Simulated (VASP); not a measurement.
# ScPd3 (Pm-3m) in VASP: further runs

Runs on ScPd3. Level: r2SCAN. Tasks: single point.

All numbers are computed with VASP 6.6.1; they aren't measurements. Logs are shortened: lines on timing, memory, paths and dates and some standing lists are left out, and cuts for length are marked.

### Step 1. The cell of the first run

It takes space group Pm-3m (No. 221, cubic). Conventional cell: a = 3.895 Å, b = 3.895 Å, c = 3.895 Å, α = 90.00°, β = 90.00°, γ = 90.00°. Sc (site symmetry m-3m) has 12 Pd at 2.75 Å within 3.6 Å. Pd (site symmetry 4/mmm) has 4 Sc at 2.75 Å and 8 Pd at 2.75 Å within 3.6 Å.

### Step 2. Single point, r2SCAN

POSCAR

```
ScPd3
1.0
    3.8950917500      0.0000000000      0.0000000000
    0.0000000000      3.8950917500      0.0000000000
    0.0000000000      0.0000000000      3.8950917500
Sc Pd
1 3
Direct
    0.0000000000      0.0000000000      0.0000000000
    0.0000000000      0.5000000000      0.5000000000
    0.5000000000      0.0000000000      0.5000000000
    0.5000000000      0.5000000000      0.0000000000
```

INCAR.step1

```
SYSTEM = ScPd3
  PREC = Accurate
  ENCUT = 520
  ISMEAR = -1
  SIGMA = 0.1
  LREAL = .False.
  LASPH = .True.
  NELM = 80
  NBANDS = 28
  GGA = PE
  ALGO = Normal
  EDIFF = 1E-4
  LWAVE = .True.
  LCHARG = .False.
```

INCAR.step2

```
SYSTEM = ScPd3
  PREC = Accurate
  ENCUT = 520
  EDIFF = 1E-6
  ISMEAR = -1
  SIGMA = 0.1
  LREAL = .False.
  LASPH = .True.
  NELM = 80
  ALGO = Normal
  ISIF = 2
  LWAVE = .False.
  LCHARG = .False.
  METAGGA = R2SCAN
  LMIXTAU = .True.
  NBANDS = 28
  ISTART = 1
```

KPOINTS

```
Automatic mesh
0
Gamma
  9 9 9
  0 0 0
```

Potentials or basis: VASP PAW PBE potentials, release 64 (Sc_sv, Pd).

Launch:

```
> cat potpaw_PBE.64/Sc_sv/POTCAR potpaw_PBE.64/Pd/POTCAR > POTCAR
> cp INCAR.step1 INCAR
> mpirun -np 1 vasp_std > vasp.out
> cp INCAR.step2 INCAR
> mpirun -np 1 vasp_std > vasp.out
```

OUTCAR:

```text
SYSTEM = ScPd3
   PREC = Accurate
   ENCUT = 520
   EDIFF = 1E-6
   ISMEAR = -1
   LREAL = .False.
   LASPH = .True.
   NELM = 80
   ISIF = 2
   METAGGA = R2SCAN
   ISTART = 1

 ion  position               nearest neighbor table
   1  0.000  0.000  0.000-   2 2.75   3 2.75   4 2.75   2 2.75   3 2.75   2 2.75   4 2.75   2 2.75
                             3 2.75   4 2.75   3 2.75   4 2.75
   2  0.000  0.500  0.500-   1 2.75   3 2.75   4 2.75   1 2.75   4 2.75   1 2.75   3 2.75   1 2.75
                             3 2.75   4 2.75   4 2.75   3 2.75
   3  0.500  0.000  0.500-   1 2.75   2 2.75   4 2.75   1 2.75   4 2.75   2 2.75   4 2.75   4 2.75
                             1 2.75   2 2.75   1 2.75   2 2.75
   4  0.500  0.500  0.000-   1 2.75   2 2.75   3 2.75   2 2.75   3 2.75   1 2.75   3 2.75   3 2.75
                             1 2.75   2 2.75   2 2.75   1 2.75

  LATTYP: Found a simple cubic cell.
 ALAT       =     3.8950917500

  Lattice vectors:

 A1 = (   3.8950917500,   0.0000000000,   0.0000000000)
 A2 = (   0.0000000000,   3.8950917500,   0.0000000000)
 A3 = (   0.0000000000,   0.0000000000,   3.8950917500)

Analysis of symmetry for initial positions (statically):
=====================================================================
 Subroutine PRICEL returns:
 Original cell was already a primitive cell.

 Routine SETGRP: Setting up the symmetry group for a
 simple cubic supercell.

 Subroutine GETGRP returns: Found 48 space group operations
 (whereof 48 operations were pure point group operations)
 out of a pool of 48 trial point group operations.

The static configuration has the point symmetry O_h .

Analysis of symmetry for dynamics (positions and initial velocities):
=====================================================================
 Subroutine PRICEL returns:
 Original cell was already a primitive cell.

 Routine SETGRP: Setting up the symmetry group for a
 simple cubic supercell.

 Subroutine GETGRP returns: Found 48 space group operations
 (whereof 48 operations were pure point group operations)
 out of a pool of 48 trial point group operations.

The dynamic configuration has the point symmetry O_h .

 Subroutine INISYM returns: Found 48 space group operations
 (whereof 48 operations are pure point group operations),
 and found     1 'primitive' translations

----------------------------------------------------------------------------------------

                                     Primitive cell

  volume of cell :      59.0953

  direct lattice vectors                    reciprocal lattice vectors
     3.895091750  0.000000000  0.000000000     0.256733362  0.000000000  0.000000000
     0.000000000  3.895091750  0.000000000     0.000000000  0.256733362  0.000000000
     0.000000000  0.000000000  3.895091750     0.000000000  0.000000000  0.256733362

  length of vectors
     3.895091750  3.895091750  3.895091750     0.256733362  0.256733362  0.256733362

  position of ions in fractional coordinates (direct lattice)
     0.000000000  0.000000000  0.000000000
     0.000000000  0.500000000  0.500000000
     0.500000000  0.000000000  0.500000000
     0.500000000  0.500000000  0.000000000

  ion indices of the primitive-cell ions
   primitive index   ion index
                 1           1
                 2           2
                 3           3
                 4           4

----------------------------------------------------------------------------------------

 KPOINTS: Automatic mesh

Automatic generation of k-mesh.
 Grid dimensions read from file:
 generate k-points for:    9    9    9

 Generating k-lattice:

  Cartesian coordinates                     Fractional coordinates (reciprocal lattice)
     0.028525929  0.000000000  0.000000000     0.111111111  0.000000000  0.000000000
     0.000000000  0.028525929  0.000000000     0.000000000  0.111111111  0.000000000
     0.000000000  0.000000000  0.028525929     0.000000000  0.000000000  0.111111111

  Length of vectors
     0.028525929  0.028525929  0.028525929

  Shift w.r.t. Gamma in fractional coordinates (k-lattice)
     0.000000000  0.000000000  0.000000000

 Subroutine IBZKPT returns following result:
 ===========================================

 Found     35 irreducible k-points:

 Following reciprocal coordinates:
            Coordinates               Weight
  0.000000  0.000000  0.000000      1.000000
  0.111111  0.000000  0.000000      6.000000
  0.222222  0.000000  0.000000      6.000000
  0.333333  0.000000  0.000000      6.000000
  0.444444  0.000000  0.000000      6.000000
  0.111111  0.111111  0.000000     12.000000
[... 16 lines left out ...]
  0.333333  0.333333  0.111111     24.000000
  0.444444  0.333333  0.111111     48.000000
 [... further k-points ...]
   k-points           NKPTS =     35   k-points in BZ     NKDIM =     35   number of bands    NBANDS=     28
   number of dos      NEDOS =    301   number of ions     NIONS =      4
   total plane-waves  NPLWV =  27000
   dimension x,y,z NGX =    30 NGY =   30 NGZ =   30
   dimension x,y,z NGXF=    60 NGYF=   60 NGZF=   60
   ions per type =               1   3
   NGX,Y,Z   is equivalent  to a cutoff of  12.80, 12.80, 12.80 a.u.
   NGXF,Y,Z  is equivalent  to a cutoff of  25.61, 25.61, 25.61 a.u.
 SYSTEM =  ScPd3
   PREC   = accura    normal or accurate (medium, high low for compatibility)
   ISTART =      1    job   : 0-new  1-cont  2-samecut
   ICHARG =      0    charge: 1-file 2-atom 10-const
   ISPIN  =      1    spin polarized calculation?
   LNONCOLLINEAR =      F non collinear calculations
   LSORBIT =      F    spin-orbit coupling
   LASPH  =      T    aspherical Exc in radial PAW
   ENCUT  =  520.0 eV  38.22 Ry    6.18 a.u.   7.24  7.24  7.24*2*pi/ulx,y,z
   NELM   =     80;   NELMIN=  2; NELMDL=  0     # of ELM steps
   EDIFF  = 0.1E-05   stopping-criterion for ELM
   LREAL  =      F    real-space projection
   EDIFFG = 0.1E-04   stopping-criterion for IOM
   NSW    =      0    number of steps for IOM
   IBRION =     -1    ionic relax: 0-MD 1-quasi-New 2-CG
   NFREE  =      0    steps in history (QN), initial steepest desc. (CG)
   ISIF   =      2    stress and relaxation
   ISYM   =      2    0-nonsym 1-usesym 2-fastsym
   POTIM  = 0.5000    time-step for ionic-motion
   TEBEG  =    0.0;   TEEND  =   0.0 temperature during run
   PSTRESS=    0.0 pullay stress
   NELECT =      41.0000    total number of electrons
   NUPDOWN=      -1.0000    fix difference up-down
   EMIN   =  10.00;   EMAX   =-10.00  energy-range for DOS
   EFERMI =   0.00;   METHOD = LEGACY
   ISMEAR =    -1;   SIGMA  =   0.10  broadening in eV -4-tet -1-fermi 0-gaus
   EFERMI_NEDOS =   21; number of points for ismear=-14 and -15
   IALGO  =     38    algorithm
   IMIX   =      4    mixing-type and parameters
     AMIX     =   0.40;   BMIX     =  1.00
     AMIX_MAG =   1.60;   BMIX_MAG =  1.00
  volume/ion in A,a.u.               =      14.77        99.70
  Fermi-wavevector in a.u.,A,eV,Ry     =   1.449278  2.738739 28.577776  2.100407
  Thomas-Fermi vector in A             =   2.567023
   LORBIT       =      0    0 simple, 1 ext, 2 COOP (PROOUT), +10 PAW based schemes
   METAGGA = R2SCAN    functional components
   LHFCALC =     F    Hartree Fock is set to
   AEXX    =    0.0000 exact exchange contribution
   IVDW    =     0    specifies the selected vdW correction
   LEPSILON=     F    determine dielectric tensor
   LRPA    =     F    only Hartree local field effects (RPA)
 non-spin polarized calculation
  energy-cutoff  :      520.00
  volume of cell :       59.10
 maximum number of plane-waves:      1604
 NGX is ok and might be reduce to    30
   NGX = 15   NGY = 15   NGZ = 15

 number of electron      41.0000018 magnetization

 Free energy of the ion-electron system (eV)
  ---------------------------------------------------
  ext. energy  EPLUGINS =         0.00000000
  ---------------------------------------------------
  free energy    TOTEN  =       -83.60478410 eV

  energy without entropy =      -83.52591339  energy(sigma->0) =      -83.56534874

 E-fermi :   9.3216     XC(G=0): -13.9271

 val. band max:        9.2964323460   @ k =   0.1111   0.1111   0.0000
 cond. band min:       9.3764226107   @ k =   0.3333   0.2222   0.1111
 fundamental gap:      0.0799902647
 Fermi energy:         9.3215532203

 k-point     1 :       0.0000    0.0000    0.0000
  band No.  band energies     occupation
      1     -41.9352      2.00000
      2     -19.6220      2.00000
      3     -19.6220      2.00000
      4     -19.6220      2.00000
      5       2.0248      2.00000
      6       3.6861      2.00000
[... 20 lines left out ...]
     27      13.6990      0.00000
     28      13.6990      0.00000

 k-point     2 :       0.1111    0.0000    0.0000
  band No.  band energies     occupation
      1     -41.9348      2.00000
      2     -19.6289      2.00000
      3     -19.6229      2.00000
      4     -19.6229      2.00000
      5       2.1853      2.00000
      6       3.7765      2.00000
[... 20 lines left out ...]
     27      14.3469      0.00000
     28      14.3469      0.00000

 k-point     3 :       0.2222    0.0000    0.0000
  band No.  band energies     occupation
      1     -41.9336      2.00000
      2     -19.6464      2.00000
      3     -19.6252      2.00000
      4     -19.6252      2.00000
      5       2.6459      2.00000
      6       4.0267      2.00000
[... 20 lines left out ...]
     27      15.5548      0.00000
     28      15.5548      0.00000

 k-point     4 :       0.3333    0.0000    0.0000
  band No.  band energies     occupation
      1     -41.9323      2.00000
      2     -19.6662      2.00000
      3     -19.6277      2.00000
      4     -19.6277      2.00000
      5       3.3186      2.00000
      6       4.3080      2.00000
[... 578 lines left out ...]
     27      16.0645      0.00000
     28      16.8268      0.00000

 k-point    23 :       0.3333    0.3333    0.1111
  band No.  band energies     occupation
      1     -41.9304      2.00000
      2     -19.6632      2.00000
      3     -19.6550      2.00000
      4     -19.6355      2.00000
      5       4.1935      2.00000
      6       4.7871      2.00000
[... 20 lines left out ...]
     27      14.7539      0.00000
     28      16.4652      0.00000

 k-point    24 :       0.4444    0.3333    0.1111
  band No.  band energies     occupation
      1     -41.9299      2.00000
      2     -19.6679      2.00000
      3     -19.6571      2.00000
      4     -19.6366      2.00000
      5       4.5361      2.00000
      6       4.9037      2.00000
[... 20 lines left out ...]
     27      15.0346      0.00000
     28      15.6464      0.00000

 [... further k-points ...]
[... 5 lines left out ...]
  --------------------------------------------------------------------------------------
  -------------------------------------------------------------------------------------
  Total        4.5332857      4.5332857      4.5332857      0.0000000     -0.0000000      0.0000000
  in kB      122.9052955    122.9052955    122.9052955      0.0000000     -0.0000000      0.0000000
  external PRESSURE =     122.9052955 kB  Pullay stress =       0.0000000 kB

 VOLUME and BASIS-vectors are now :
 -----------------------------------------------------------------------------
  energy-cutoff  :      520.00
  volume of cell :       59.10
      direct lattice vectors                 reciprocal lattice vectors
     3.895091750  0.000000000  0.000000000     0.256733362  0.000000000  0.000000000
     0.000000000  3.895091750  0.000000000     0.000000000  0.256733362  0.000000000
     0.000000000  0.000000000  3.895091750     0.000000000  0.000000000  0.256733362

 POSITION                                       TOTAL-FORCE (eV/Angst)
 -----------------------------------------------------------------------------------
      0.00000      0.00000      0.00000         0.000000      0.000000      0.000000
      0.00000      1.94755      1.94755         0.000000      0.000000      0.000000
      1.94755      0.00000      1.94755         0.000000      0.000000      0.000000
      1.94755      1.94755      0.00000         0.000000      0.000000      0.000000
 -----------------------------------------------------------------------------------
    total drift:                                0.000000      0.000000     -0.000000

  FREE ENERGIE OF THE ION-ELECTRON SYSTEM (eV)
  ---------------------------------------------------
  free  energy   TOTEN  =       -83.6047840960 eV

  energy  without entropy=      -83.5259133929  energy(sigma->0) =      -83.56534874
```

Run time: 90 s. Hardware: 1 thread of Intel Xeon 6975P-C (Granite Rapids), shared host; peak memory 0.2 GiB.

What came out:

* Free energy: -83.6048 eV
* Pressure: 12.3 GPa
* Band gap on the k mesh: zero (an odd number of electrons rules out a gap without spin polarisation)

Caveat: the cell stands under pressure; the PAW data sets were made with another functional, which shifts forces and pressure a little.

### Step 3. Single point, r2SCAN

This run uses another cell than the first one, of 15.09 Å³/atom.

POSCAR

```
ScPd3
1.0
    3.9225228800      0.0000000000      0.0000000000
    0.0000000000      3.9225228800      0.0000000000
    0.0000000000      0.0000000000      3.9225228800
Sc Pd
1 3
Direct
    0.0000000000      0.0000000000      0.0000000000
    0.0000000000      0.5000000000      0.5000000000
    0.5000000000      0.0000000000      0.5000000000
    0.5000000000      0.5000000000      0.0000000000
```

INCAR.step1

```
  ALGO = Normal
  EDIFF = 1E-4
  ENCUT = 520
  GGA = PE
  ISMEAR = -1
  LASPH = T
  LCHARG = F
  LREAL = F
  LWAVE = T
  NBANDS = 28
  NELM = 100
  PREC = Accurate
  SIGMA = 0.1
```

INCAR.step2

```
  ALGO = Normal
  EDIFF = 1E-6
  ENCUT = 520
  ISIF = 2
  ISMEAR = -1
  ISTART = 1
  LASPH = T
  LCHARG = F
  LMIXTAU = T
  LREAL = F
  LWAVE = F
  METAGGA = R2SCAN
  NBANDS = 28
  NELM = 100
  PREC = Accurate
  SIGMA = 0.1
```

KPOINTS

```
k-points
0
Gamma
  9 9 9
```

Potentials or basis: VASP PAW PBE potentials, release 64 (Sc_sv, Pd).

Launch:

```
> cat potpaw_PBE.64/Sc_sv/POTCAR potpaw_PBE.64/Pd/POTCAR > POTCAR
> cp INCAR.step1 INCAR
> mpirun -np 1 vasp_std > vasp.out
> cp INCAR.step2 INCAR
> mpirun -np 1 vasp_std > vasp.out
```

OUTCAR:

```text
EDIFF = 1E-6
   ENCUT = 520
   ISIF = 2
   ISMEAR = -1
   ISTART = 1
   LASPH = T
   LREAL = F
   METAGGA = R2SCAN
   NELM = 100
   PREC = Accurate

 ion  position               nearest neighbor table
   1  0.000  0.000  0.000-   2 2.77   3 2.77   4 2.77   2 2.77   3 2.77   2 2.77   4 2.77   2 2.77
                             3 2.77   4 2.77   3 2.77   4 2.77
   2  0.000  0.500  0.500-   1 2.77   3 2.77   4 2.77   1 2.77   4 2.77   1 2.77   3 2.77   1 2.77
                             3 2.77   4 2.77   4 2.77   3 2.77
   3  0.500  0.000  0.500-   1 2.77   2 2.77   4 2.77   1 2.77   4 2.77   2 2.77   4 2.77   4 2.77
                             1 2.77   2 2.77   1 2.77   2 2.77
   4  0.500  0.500  0.000-   1 2.77   2 2.77   3 2.77   2 2.77   3 2.77   1 2.77   3 2.77   3 2.77
                             1 2.77   2 2.77   2 2.77   1 2.77

  LATTYP: Found a simple cubic cell.
 ALAT       =     3.9225228800

  Lattice vectors:

 A1 = (   3.9225228800,   0.0000000000,   0.0000000000)
 A2 = (   0.0000000000,   3.9225228800,   0.0000000000)
 A3 = (   0.0000000000,   0.0000000000,   3.9225228800)

Analysis of symmetry for initial positions (statically):
=====================================================================
 Subroutine PRICEL returns:
 Original cell was already a primitive cell.

[... 169 lines left out ...]
  free energy    TOTEN  =       -83.68428899 eV

  energy without entropy =      -83.60533349  energy(sigma->0) =      -83.64481124

 E-fermi :   9.0199     XC(G=0): -13.7844

 val. band max:        8.9978178177   @ k =   0.3333   0.2222   0.0000
 cond. band min:       9.0808944436   @ k =   0.3333   0.2222   0.1111
 fundamental gap:      0.0830766259
 Fermi energy:         9.0199275865

 k-point     1 :       0.0000    0.0000    0.0000
  band No.  band energies     occupation
      1     -42.3071      2.00000
      2     -19.9844      2.00000
      3     -19.9844      2.00000
      4     -19.9844      2.00000
      5       1.8444      2.00000
      6       3.5546      2.00000
[... 733 lines left out ...]
     27      14.6049      0.00000
     28      15.2117      0.00000

 [... further k-points ...]
[... 5 lines left out ...]
  --------------------------------------------------------------------------------------
  -------------------------------------------------------------------------------------
  Total        2.9768583      2.9768583      2.9768583      0.0000000      0.0000000      0.0000000
  in kB       79.0264175     79.0264175     79.0264175      0.0000000      0.0000000      0.0000000
  external PRESSURE =      79.0264175 kB  Pullay stress =       0.0000000 kB

 VOLUME and BASIS-vectors are now :
 -----------------------------------------------------------------------------
  energy-cutoff  :      520.00
  volume of cell :       60.35
      direct lattice vectors                 reciprocal lattice vectors
     3.922522880  0.000000000  0.000000000     0.254937965  0.000000000  0.000000000
     0.000000000  3.922522880  0.000000000     0.000000000  0.254937965  0.000000000
     0.000000000  0.000000000  3.922522880     0.000000000  0.000000000  0.254937965

 POSITION                                       TOTAL-FORCE (eV/Angst)
 -----------------------------------------------------------------------------------
      0.00000      0.00000      0.00000         0.000000      0.000000      0.000000
      0.00000      1.96126      1.96126         0.000000      0.000000      0.000000
      1.96126      0.00000      1.96126         0.000000      0.000000      0.000000
      1.96126      1.96126      0.00000         0.000000      0.000000      0.000000
 -----------------------------------------------------------------------------------
    total drift:                                0.000000      0.000000     -0.000000

  FREE ENERGIE OF THE ION-ELECTRON SYSTEM (eV)
  ---------------------------------------------------
  free  energy   TOTEN  =       -83.6842889901 eV

  energy  without entropy=      -83.6053334926  energy(sigma->0) =      -83.64481124
```

OSZICAR.step1:

```text
N       E                     dE             d eps       ncg     rms          rms(c)
DAV:   1     0.376451585682E+03    0.37645E+03   -0.19093E+04  1968   0.153E+03
DAV:   2     0.259053269756E+01   -0.37386E+03   -0.36320E+03  1992   0.434E+02
DAV:   3    -0.254799719521E+02   -0.28071E+02   -0.25248E+02  2740   0.107E+02
DAV:   4    -0.269118194198E+02   -0.14318E+01   -0.14115E+01  2964   0.275E+01
DAV:   5    -0.269199371120E+02   -0.81177E-02   -0.81168E-02  2400   0.178E+00    0.138E+01
DAV:   6    -0.253935777992E+02    0.15264E+01   -0.26651E+00  2848   0.177E+01    0.578E+00
DAV:   7    -0.251972357527E+02    0.19634E+00   -0.55037E-01  2984   0.813E+00    0.184E+00
DAV:   8    -0.251870333075E+02    0.10202E-01   -0.65053E-02  2676   0.300E+00    0.116E+00
DAV:   9    -0.251801273765E+02    0.69059E-02   -0.12299E-02  2184   0.813E-01    0.317E-01
DAV:  10    -0.251781681950E+02    0.19592E-02   -0.64958E-03  2616   0.960E-01    0.441E-02
DAV:  11    -0.251781831811E+02   -0.14986E-04   -0.17076E-04  1640   0.111E-01
   1 F= -.25178183E+02 E0= -.25135160E+02  d E =-.860466E-01
```

It took 84 s on 1 thread of Intel Xeon 6975P-C (Granite Rapids), shared host; peak memory 0.2 GiB.

What came out:

- Free energy: -83.6843 eV
- Pressure: 7.9 GPa
- Band gap on the k mesh: zero (an odd number of electrons rules out a gap without spin polarisation)

Levels at points of the mesh, in eV from the Fermi level:
```csv
k point,band 16,band 17,band 18,band 19,band 20,band 21,band 22,band 23,band 24,band 25
"(0.00, 0.00, 0.00)",-1.12,-0.42,0.08,0.08,0.08,3.24,3.24,3.56,3.56,3.56
```

Caveat: the cell stands under pressure; the PAW data sets were made with another functional, which shifts forces and pressure a little.

(Part 1 of 2 ends here.)

The gap in the log of VASP goes by the Fermi energy; the results here count the filled bands.